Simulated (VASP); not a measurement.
# TaO2 (P4_2/mnm) in VASP: a series of runs

Runs on TaO2. Level: PBEsol. Tasks: single point.

Program: VASP 6.6.1. These are calculated values, not measurements. Logs are shortened: lines on timing, memory, paths and dates and some standing lists are left out, and cuts for length are marked.

## Step 1: The cell of the first run

It takes space group P4_2/mnm (No. 136, tetragonal). The conventional cell has a = 4.858 Å, b = 4.858 Å, c = 2.783 Å, α = 90.00°, β = 90.00°, γ = 90.00°. Ta (site symmetry mmm) has 6 O at 1.96 to 2.03 Å within 2.6 Å. Within 2.6 Å of O (site symmetry m2m) lie 3 Ta at 1.96 to 2.03 Å.

## Step 2: Single point, PBEsol (10.95 Å³/atom)

The input, INCAR:

```
SYSTEM = TaO2
ALGO = Normal ; EDIFF = 1E-7
ENCUT = 520 ; GGA = PS
ISIF = 2 ; ISMEAR = 0
LASPH = .True. ; LCHARG = .False.
LREAL = .False. ; LWAVE = .False.
NBANDS = 32 ; NELM = 80
PREC = Accurate ; SIGMA = 0.1
```

The input, KPOINTS:

```
k-points
0
Gamma
  8 8 12
  0 0 0
```

The input, POSCAR:

```
TaO2
1.0
    4.8582540726      0.0000000000      0.0000000000
    0.0000000000      4.8582540726      0.0000000000
    0.0000000000      0.0000000000      2.7830050777
Ta O
2 4
Direct
    0.0000000000      0.0000000000      0.5000000000
    0.5000000000      0.5000000000      0.0000000000
    0.7149010427      0.2850989573      0.5000000000
    0.2850989573      0.7149010427      0.5000000000
    0.2149010427      0.2149010427      0.0000000000
    0.7850989573      0.7850989573      0.0000000000
```

Potentials or basis: VASP PAW PBE potentials, release 64 (Ta_pv, O).

Run with:

```bash
$ cat potpaw_PBE.64/Ta_pv/POTCAR potpaw_PBE.64/O/POTCAR > POTCAR
$ mpirun -np 1 vasp_std > vasp.out
```

OUTCAR:

```text
SYSTEM = TaO2
   EDIFF = 1E-7
   ENCUT = 520
   GGA = PS
   ISIF = 2
   ISMEAR = 0
   LASPH = .True.
   LREAL = .False.
   NELM = 80
   PREC = Accurate

 ion  position               nearest neighbor table
   1  0.000  0.000  0.500-   3 1.96   4 1.96   5 2.03   6 2.03   5 2.03   6 2.03
   2  0.500  0.500  0.000-   5 1.96   6 1.96   3 2.03   4 2.03   3 2.03   4 2.03
   3  0.715  0.285  0.500-   1 1.96   2 2.03   2 2.03
   4  0.285  0.715  0.500-   1 1.96   2 2.03   2 2.03
   5  0.215  0.215  0.000-   2 1.96   1 2.03   1 2.03
   6  0.785  0.785  0.000-   2 1.96   1 2.03   1 2.03

  LATTYP: Found a simple tetragonal cell.
 ALAT       =     4.8582540726
 C/A-ratio  =     0.5728405794

  Lattice vectors:

 A1 = (   4.8582540726,   0.0000000000,   0.0000000000)
 A2 = (   0.0000000000,   4.8582540726,   0.0000000000)
 A3 = (   0.0000000000,   0.0000000000,   2.7830050777)

Analysis of symmetry for initial positions (statically):
=====================================================================
 Subroutine PRICEL returns:
 Original cell was already a primitive cell.

 Routine SETGRP: Setting up the symmetry group for a
 simple tetragonal supercell.

 Subroutine GETGRP returns: Found 16 space group operations
 (whereof  8 operations were pure point group operations)
 out of a pool of 16 trial point group operations.

The static configuration has the point symmetry D_2h.
 The point group associated with its full space group is D_4h.

Analysis of symmetry for dynamics (positions and initial velocities):
=====================================================================
 Subroutine PRICEL returns:
 Original cell was already a primitive cell.

 Routine SETGRP: Setting up the symmetry group for a
 simple tetragonal supercell.

 Subroutine GETGRP returns: Found 16 space group operations
 (whereof  8 operations were pure point group operations)
 out of a pool of 16 trial point group operations.

The dynamic configuration has the point symmetry D_2h.
 The point group associated with its full space group is D_4h.

 Subroutine INISYM returns: Found 16 space group operations
 (whereof  8 operations are pure point group operations),
 and found     1 'primitive' translations

----------------------------------------------------------------------------------------

[... 99 lines left out ...]
   NELM   =     80;   NELMIN=  2; NELMDL= -5     # of ELM steps
   EDIFF  = 0.1E-06   stopping-criterion for ELM
   LREAL  =      F    real-space projection
   EDIFFG = 0.1E-05   stopping-criterion for IOM
   NSW    =      0    number of steps for IOM
   IBRION =     -1    ionic relax: 0-MD 1-quasi-New 2-CG
   NFREE  =      0    steps in history (QN), initial steepest desc. (CG)
   ISIF   =      2    stress and relaxation
   ISYM   =      2    0-nonsym 1-usesym 2-fastsym
   POTIM  = 0.5000    time-step for ionic-motion
   TEBEG  =    0.0;   TEEND  =   0.0 temperature during run
   PSTRESS=    0.0 pullay stress
   NELECT =      46.0000    total number of electrons
   NUPDOWN=      -1.0000    fix difference up-down
   EMIN   =  10.00;   EMAX   =-10.00  energy-range for DOS
   EFERMI =   0.00;   METHOD = LEGACY
   ISMEAR =     0;   SIGMA  =   0.10  broadening in eV -4-tet -1-fermi 0-gaus
   EFERMI_NEDOS =   21; number of points for ismear=-14 and -15
   IALGO  =     38    algorithm
   IMIX   =      4    mixing-type and parameters
     AMIX     =   0.40;   BMIX     =  1.00
     AMIX_MAG =   1.60;   BMIX_MAG =  1.00
  volume/ion in A,a.u.               =      10.95        73.88
  Fermi-wavevector in a.u.,A,eV,Ry     =   1.453793  2.747271 28.756112  2.113515
  Thomas-Fermi vector in A             =   2.571019
   LORBIT       =      0    0 simple, 1 ext, 2 COOP (PROOUT), +10 PAW based schemes
   GGA     = PS    functional components
   LHFCALC =     F    Hartree Fock is set to
   AEXX    =    0.0000 exact exchange contribution
   IVDW    =     0    specifies the selected vdW correction
   LEPSILON=     F    determine dielectric tensor
   LRPA    =     F    only Hartree local field effects (RPA)
 non-spin polarized calculation
 Gauss-broadening in eV      SIGMA  =   0.10
  energy-cutoff  :      520.00
  volume of cell :       65.69
 maximum number of plane-waves:      1808
   NGX = 19   NGY = 19   NGZ = 11

 number of electron      46.0000031 magnetization

 Free energy of the ion-electron system (eV)
  ---------------------------------------------------
  ext. energy  EPLUGINS =         0.00000000
  ---------------------------------------------------
  free energy    TOTEN  =       -61.49130797 eV

  energy without entropy =      -61.47556967  energy(sigma->0) =      -61.48343882

 E-fermi :   6.2403     XC(G=0): -12.0572

 val. band max:        6.2340900852   @ k =   0.5000   0.2500   0.4167
 cond. band min:       6.2469698682   @ k =   0.3750   0.1250   0.4167
 fundamental gap:      0.0128797831
 Fermi energy:         6.2403140448

 k-point     1 :       0.0000    0.0000    0.0000
  band No.  band energies     occupation
      1     -30.1761      2.00000
      2     -30.1761      2.00000
      3     -29.8163      2.00000
      4     -29.8163      2.00000
      5     -29.3233      2.00000
      6     -29.2832      2.00000
[... 829 lines left out ...]
     31      12.1605      0.00000
     32      12.1605      0.00000

 [... further k-points ...]

------------------------ aborting loop because EDIFF is reached ----------------------------------------

  FORCE on cell =-STRESS in cart. coord.  units (eV):
  Direction    XX          YY          ZZ          XY          YZ          ZX
  --------------------------------------------------------------------------------------
  -------------------------------------------------------------------------------------
  Total        8.3685403      8.3685403      8.4566540      0.0000000      0.0000000      0.0000000
  in kB      204.1201353    204.1201353    206.2693500      0.0000000      0.0000000      0.0000000
  external PRESSURE =     204.8365402 kB  Pullay stress =       0.0000000 kB

 VOLUME and BASIS-vectors are now :
 -----------------------------------------------------------------------------
  energy-cutoff  :      520.00
  volume of cell :       65.69
      direct lattice vectors                 reciprocal lattice vectors
     4.858254073  0.000000000  0.000000000     0.205835262  0.000000000  0.000000000
     0.000000000  4.858254073  0.000000000     0.000000000  0.205835262  0.000000000
     0.000000000  0.000000000  2.783005078     0.000000000  0.000000000  0.359323814

 POSITION                                       TOTAL-FORCE (eV/Angst)
 -----------------------------------------------------------------------------------
      0.00000      0.00000      1.39150        -0.000000      0.000000      0.000000
      2.42913      2.42913      0.00000        -0.000000      0.000000      0.000000
      3.47317      1.38508      1.39150        -0.005817      0.005817      0.000000
      1.38508      3.47317      1.39150         0.005817     -0.005817      0.000000
      1.04404      1.04404      0.00000        -0.005817     -0.005817      0.000000
      3.81421      3.81421      0.00000         0.005817      0.005817      0.000000
 -----------------------------------------------------------------------------------
    total drift:                                0.000000     -0.000000      0.000000

  FREE ENERGIE OF THE ION-ELECTRON SYSTEM (eV)
  ---------------------------------------------------
  free  energy   TOTEN  =       -61.4913079679 eV

  energy  without entropy=      -61.4755696689  energy(sigma->0) =      -61.48343882
```

OSZICAR:

```text
N       E                     dE             d eps       ncg     rms          rms(c)
DAV:   1     0.412042484089E+03    0.41204E+03   -0.26093E+04  6720   0.149E+03
DAV:   2    -0.436921601757E+02   -0.45573E+03   -0.43830E+03  8168   0.429E+02
DAV:   3    -0.698759606770E+02   -0.26184E+02   -0.25936E+02  8328   0.102E+02
DAV:   4    -0.701931884274E+02   -0.31723E+00   -0.31676E+00  7976   0.120E+01
DAV:   5    -0.701979863490E+02   -0.47979E-02   -0.47962E-02  8592   0.129E+00    0.459E+01
DAV:   6    -0.617485338664E+02    0.84495E+01   -0.37297E+01  7800   0.402E+01    0.193E+01
DAV:   7    -0.615685319572E+02    0.18000E+00   -0.17167E+00  7632   0.855E+00    0.125E+01
DAV:   8    -0.614988423095E+02    0.69690E-01   -0.22762E-01  8208   0.397E+00    0.247E+00
DAV:   9    -0.614914682617E+02    0.73740E-02   -0.18983E-02  7720   0.103E+00    0.159E-01
DAV:  10    -0.614912989004E+02    0.16936E-03   -0.27011E-03  8424   0.385E-01    0.440E-02
DAV:  11    -0.614912968865E+02    0.20139E-05   -0.14054E-04  7688   0.807E-02    0.216E-02
DAV:  12    -0.614913075427E+02   -0.10656E-04   -0.14641E-05  8248   0.230E-02    0.129E-02
DAV:  13    -0.614913080060E+02   -0.46331E-06   -0.23463E-06  8360   0.120E-02    0.514E-03
DAV:  14    -0.614913079679E+02    0.38095E-07   -0.31295E-07  6776   0.432E-03
   1 F= -.61491308E+02 E0= -.61483439E+02  d E =-.157383E-01
```

stdout:

```text
POSCAR found type information on POSCAR TaO
 POSCAR found :  2 types and       6 ions
 scaLAPACK will be used
 -----------------------------------------------------------------------------
|                                                                             |
|                                                                             |
|     You enforced a specific xc type in the INCAR file but a different       |
|     I HOPE YOU KNOW WHAT YOU ARE DOING!                                     |
|                                                                             |
 -----------------------------------------------------------------------------

 LDA part: xc-table for (Slater+PW92), standard interpolation
 POSCAR, INCAR and KPOINTS ok, starting setup
 FFT: planning ... GRIDC
 FFT: planning ... GRID_SOFT
 FFT: planning ... GRID
 WAVECAR not read
 entering main loop
```

Wall time 1.8 min (1 thread of Intel Xeon 6975P-C (Granite Rapids), shared host); peak memory 0.29 GiB.

What came out:

| Item | Value |
| --- | --- |
| Free energy | -61.4913 eV |
| Pressure | 20.5 GPa |
| Largest force | 0.008 eV/Å |
| Band gap on the k mesh | zero (bands 23 and 24 overlap by 3.04 eV) |

Forces on the atoms (eV/Å):
```
Ta   0.000  0.000  0.000
Ta   0.000  0.000  0.000
O   -0.006  0.006  0.000
O    0.006 -0.006  0.000
O   -0.006 -0.006  0.000
O    0.006  0.006  0.000
```

Stress tensor (GPa, compression positive):
```
20.41  0.00  0.00
 0.00 20.41  0.00
 0.00  0.00 20.63
```

Levels at points of the mesh, in eV from the Fermi level:
| k point | band 19 | band 20 | band 21 | band 22 | band 23 | band 24 | band 25 | band 26 | band 27 | band 28 |
| --- | --- | --- | --- | --- | --- | --- | --- | --- | --- | --- |
| (0.00, 0.00, 0.00) | -4.20 | -4.20 | -3.86 | -3.37 | -1.96 | -1.52 | 0.46 | 1.98 | 1.98 | 3.22 |
| (0.50, 0.00, 0.00) | -4.64 | -4.64 | -4.17 | -4.17 | -0.86 | -0.86 | 2.50 | 2.50 | 2.90 | 2.90 |
| (0.50, 0.50, 0.00) | -4.91 | -4.91 | -4.20 | -4.20 | -1.78 | -1.78 | 2.05 | 2.05 | 2.99 | 2.99 |
| (0.00, 0.00, 0.50) | -5.90 | -5.90 | -4.67 | -4.67 | 1.26 | 1.26 | 1.78 | 1.78 | 4.82 | 4.82 |
| (0.50, 0.00, 0.50) | -5.17 | -5.17 | -4.56 | -4.56 | -0.64 | -0.64 | 2.43 | 2.43 | 4.86 | 4.86 |
| (0.50, 0.50, 0.50) | -4.99 | -4.99 | -4.08 | -4.08 | 0.72 | 0.72 | 1.19 | 1.19 | 4.84 | 4.84 |

Caveat: the cell stands under pressure; the PAW data sets were made with another functional, which shifts forces and pressure a little; spin-orbit coupling is left out, which moves the levels of the heavy elements.

## Step 3: Single point, PBEsol (11.30 Å³/atom)

This run uses another cell than the first one, of 11.30 Å³/atom.

The input, INCAR:

```
SYSTEM = TaO2
PREC = Accurate ; ENCUT = 520
EDIFF = 1E-6 ; ISMEAR = 0
SIGMA = 0.1 ; LREAL = .False.
LASPH = .True. ; NELM = 60
ALGO = Normal ; ISIF = 2
LWAVE = .False. ; LCHARG = .False.
GGA = PS ; NBANDS = 32
```

The input, KPOINTS:

```
regular mesh
0
Gamma
  8 8 12
  0 0 0
```

The input, POSCAR:

```
TaO2
1.0
    4.9051399317      0.0000000000      0.0000000000
    0.0000000000      4.9051399317      0.0000000000
    0.0000000000      0.0000000000      2.8171860142
Ta O
2 4
Direct
    0.0000000000      0.0000000000      0.5000000000
    0.5000000000      0.5000000000      0.0000000000
    0.7142229548      0.2857770452      0.5000000000
    0.2857770452      0.7142229548      0.5000000000
    0.2142229548      0.2142229548      0.0000000000
    0.7857770452      0.7857770452      0.0000000000
```

Potentials or basis: VASP PAW PBE potentials, release 64 (Ta_pv, O).

Run with:

```bash
$ cat potpaw_PBE.64/Ta_pv/POTCAR potpaw_PBE.64/O/POTCAR > POTCAR
$ mpirun -np 1 vasp_std > vasp.out
```

Wall time 2 min (1 thread of Intel Xeon 6975P-C (Granite Rapids), shared host); peak memory 0.28 GiB.

It converged, with:

```yaml
Free_energy: -61.6912 eV
Pressure: 9.8 GPa
Largest_force: 0.005 eV/Å
Band_gap_on_the_k_mesh: zero (bands 23 and 24 overlap by 2.90 eV)
```

Forces in eV/Å, atoms in the order of the input:
```
Ta   0.000  0.000  0.000
Ta   0.000  0.000  0.000
O   -0.004  0.004  0.000
O    0.004 -0.004  0.000
O   -0.004 -0.004  0.000
O    0.004  0.004  0.000
```

Stress tensor (GPa, compression positive):
```
9.75 0.00 0.00
0.00 9.75 0.00
0.00 0.00 9.96
```

Levels at points of the mesh, in eV from the Fermi level:
| k point | band 19 | band 20 | band 21 | band 22 | band 23 | band 24 | band 25 | band 26 | band 27 | band 28 |
| --- | --- | --- | --- | --- | --- | --- | --- | --- | --- | --- |
| (0.00, 0.00, 0.00) | -4.11 | -4.11 | -3.80 | -3.29 | -1.86 | -1.45 | 0.45 | 1.86 | 1.86 | 3.05 |
| (0.50, 0.00, 0.00) | -4.55 | -4.55 | -4.06 | -4.06 | -0.82 | -0.82 | 2.40 | 2.40 | 2.72 | 2.72 |
| (0.50, 0.50, 0.00) | -4.83 | -4.83 | -4.13 | -4.13 | -1.69 | -1.69 | 1.92 | 1.92 | 2.84 | 2.84 |
| (0.00, 0.00, 0.50) | -5.70 | -5.70 | -4.57 | -4.57 | 1.21 | 1.21 | 1.68 | 1.68 | 4.55 | 4.55 |
| (0.50, 0.00, 0.50) | -5.13 | -5.13 | -4.44 | -4.44 | -0.60 | -0.60 | 2.32 | 2.32 | 4.58 | 4.58 |
| (0.50, 0.50, 0.50) | -4.84 | -4.84 | -3.99 | -3.99 | 0.69 | 0.69 | 1.13 | 1.13 | 4.57 | 4.57 |

Caveat: the cell stands under pressure; the PAW data sets were made with another functional, which shifts forces and pressure a little; spin-orbit coupling is left out, which moves the levels of the heavy elements.

## Step 4: Single point, PBEsol

This run uses another cell than the first one, of 11.65 Å³/atom.

The input, INCAR:

```
PREC     = Accurate       # precision mode
ENCUT    = 520            # plane-wave cutoff, eV
EDIFF    = 1E-6           # SCF threshold, eV
ISMEAR   = 0              # smearing method
SIGMA    = 0.1            # smearing width, eV
LREAL    = False          # projectors in reciprocal space
LASPH    = True           # aspherical terms in the spheres
NELM     = 100            # most SCF steps
ALGO     = Normal         # electronic algorithm
ISIF     = 2              # what is computed and relaxed
LWAVE    = False          # write WAVECAR
LCHARG   = False          # write CHGCAR
GGA      = PS             # functional
NBANDS   = 32             # bands
```

The input, KPOINTS:

```
Automatic mesh
0
Gamma
  8 8 12
```

The input, POSCAR:

```
TaO2
1.0
    4.9509447791      0.0000000000      0.0000000000
    0.0000000000      4.9509447791      0.0000000000
    0.0000000000      0.0000000000      2.8508241367
Ta O
2 4
Direct
    0.0000000000      0.0000000000      0.5000000000
    0.5000000000      0.5000000000      0.0000000000
    0.7134360097      0.2865639903      0.5000000000
    0.2865639903      0.7134360097      0.5000000000
    0.2134360097      0.2134360097      0.0000000000
    0.7865639903      0.7865639903      0.0000000000
```

Potentials or basis: VASP PAW PBE potentials, release 64 (Ta_pv, O).

Run with:

```bash
$ cat potpaw_PBE.64/Ta_pv/POTCAR potpaw_PBE.64/O/POTCAR > POTCAR
$ mpirun -np 1 vasp_std > vasp.out
```

OUTCAR:

```text
PREC = Accurate
   ENCUT = 520
   EDIFF = 1E-6
   ISMEAR = 0
   LREAL = False
   LASPH = True
   NELM = 100
   ISIF = 2
   GGA = PS

 ion  position               nearest neighbor table
   1  0.000  0.000  0.500-   3 2.01   4 2.01   5 2.07   6 2.07   5 2.07   6 2.07
   2  0.500  0.500  0.000-   5 2.01   6 2.01   3 2.07   4 2.07   3 2.07   4 2.07
   3  0.713  0.287  0.500-   1 2.01   2 2.07   2 2.07
   4  0.287  0.713  0.500-   1 2.01   2 2.07   2 2.07
   5  0.213  0.213  0.000-   2 2.01   1 2.07   1 2.07
   6  0.787  0.787  0.000-   2 2.01   1 2.07   1 2.07
[... 1050 lines left out ...]
  -------------------------------------------------------------------------------------
  Total        0.3126911      0.3126911      0.3928513     -0.0000000      0.0000000      0.0000000
  in kB        7.1693452      7.1693452      9.0072501     -0.0000000      0.0000000      0.0000000
  external PRESSURE =       7.7819801 kB  Pullay stress =       0.0000000 kB

 VOLUME and BASIS-vectors are now :
 -----------------------------------------------------------------------------
  energy-cutoff  :      520.00
  volume of cell :       69.88
      direct lattice vectors                 reciprocal lattice vectors
     4.950944779  0.000000000  0.000000000     0.201981651  0.000000000  0.000000000
     0.000000000  4.950944779  0.000000000     0.000000000  0.201981651  0.000000000
     0.000000000  0.000000000  2.850824137     0.000000000  0.000000000  0.350775759

 POSITION                                       TOTAL-FORCE (eV/Angst)
 -----------------------------------------------------------------------------------
      0.00000      0.00000      1.42541         0.000000      0.000000     -0.000000
      2.47547      2.47547      0.00000         0.000000      0.000000     -0.000000
      3.53218      1.41876      1.42541        -0.001341      0.001341     -0.000000
      1.41876      3.53218      1.42541         0.001341     -0.001341     -0.000000
      1.05671      1.05671      0.00000        -0.001341     -0.001341      0.000000
      3.89423      3.89423      0.00000         0.001341      0.001341     -0.000000
 -----------------------------------------------------------------------------------
    total drift:                                0.000000     -0.000000      0.000000

  FREE ENERGIE OF THE ION-ELECTRON SYSTEM (eV)
  ---------------------------------------------------
  free  energy   TOTEN  =       -61.7622086522 eV

  energy  without entropy=      -61.7458908198  energy(sigma->0) =      -61.75404974
```

It took 2.3 min on 1 thread of Intel Xeon 6975P-C (Granite Rapids), shared host; peak memory 0.32 GiB.

What came out:

```yaml
Free_energy: -61.7622 eV
Pressure: 0.8 GPa
Band_gap_on_the_k_mesh: zero (bands 23 and 24 overlap by 2.76 eV)
```

Caveat: the PAW data sets were made with another functional, which shifts forces and pressure a little; spin-orbit coupling is left out, which moves the levels of the heavy elements.

## Step 5: Summary

```tsv
cell	gap on the mesh (eV)	pressure (GPa)	largest force (eV/Å)
a = 4.858, b = 4.858, c = 2.783 Å, 6 atoms	none	20.5	0.01
a = 4.905, b = 4.905, c = 2.817 Å, 6 atoms	none	9.8	0.01
a = 4.951, b = 4.951, c = 2.851 Å, 6 atoms	none	0.8	-
```

Alike in all rows: task single point; level PBEsol; potentials or basis VASP PAW PBE potentials, release 64 (Ta_pv, O); no spin polarisation; k mesh 8 × 8 × 12; cutoff (eV) 520; smearing gaussian 0.1 eV.

Caveats: the PAW data sets were made with another functional, which shifts forces and pressure a little; spin-orbit coupling is left out, which moves the levels of the heavy elements; the cell stands under pressure (at least some runs).

Absolute energies hang on the potentials; compare differences alone.
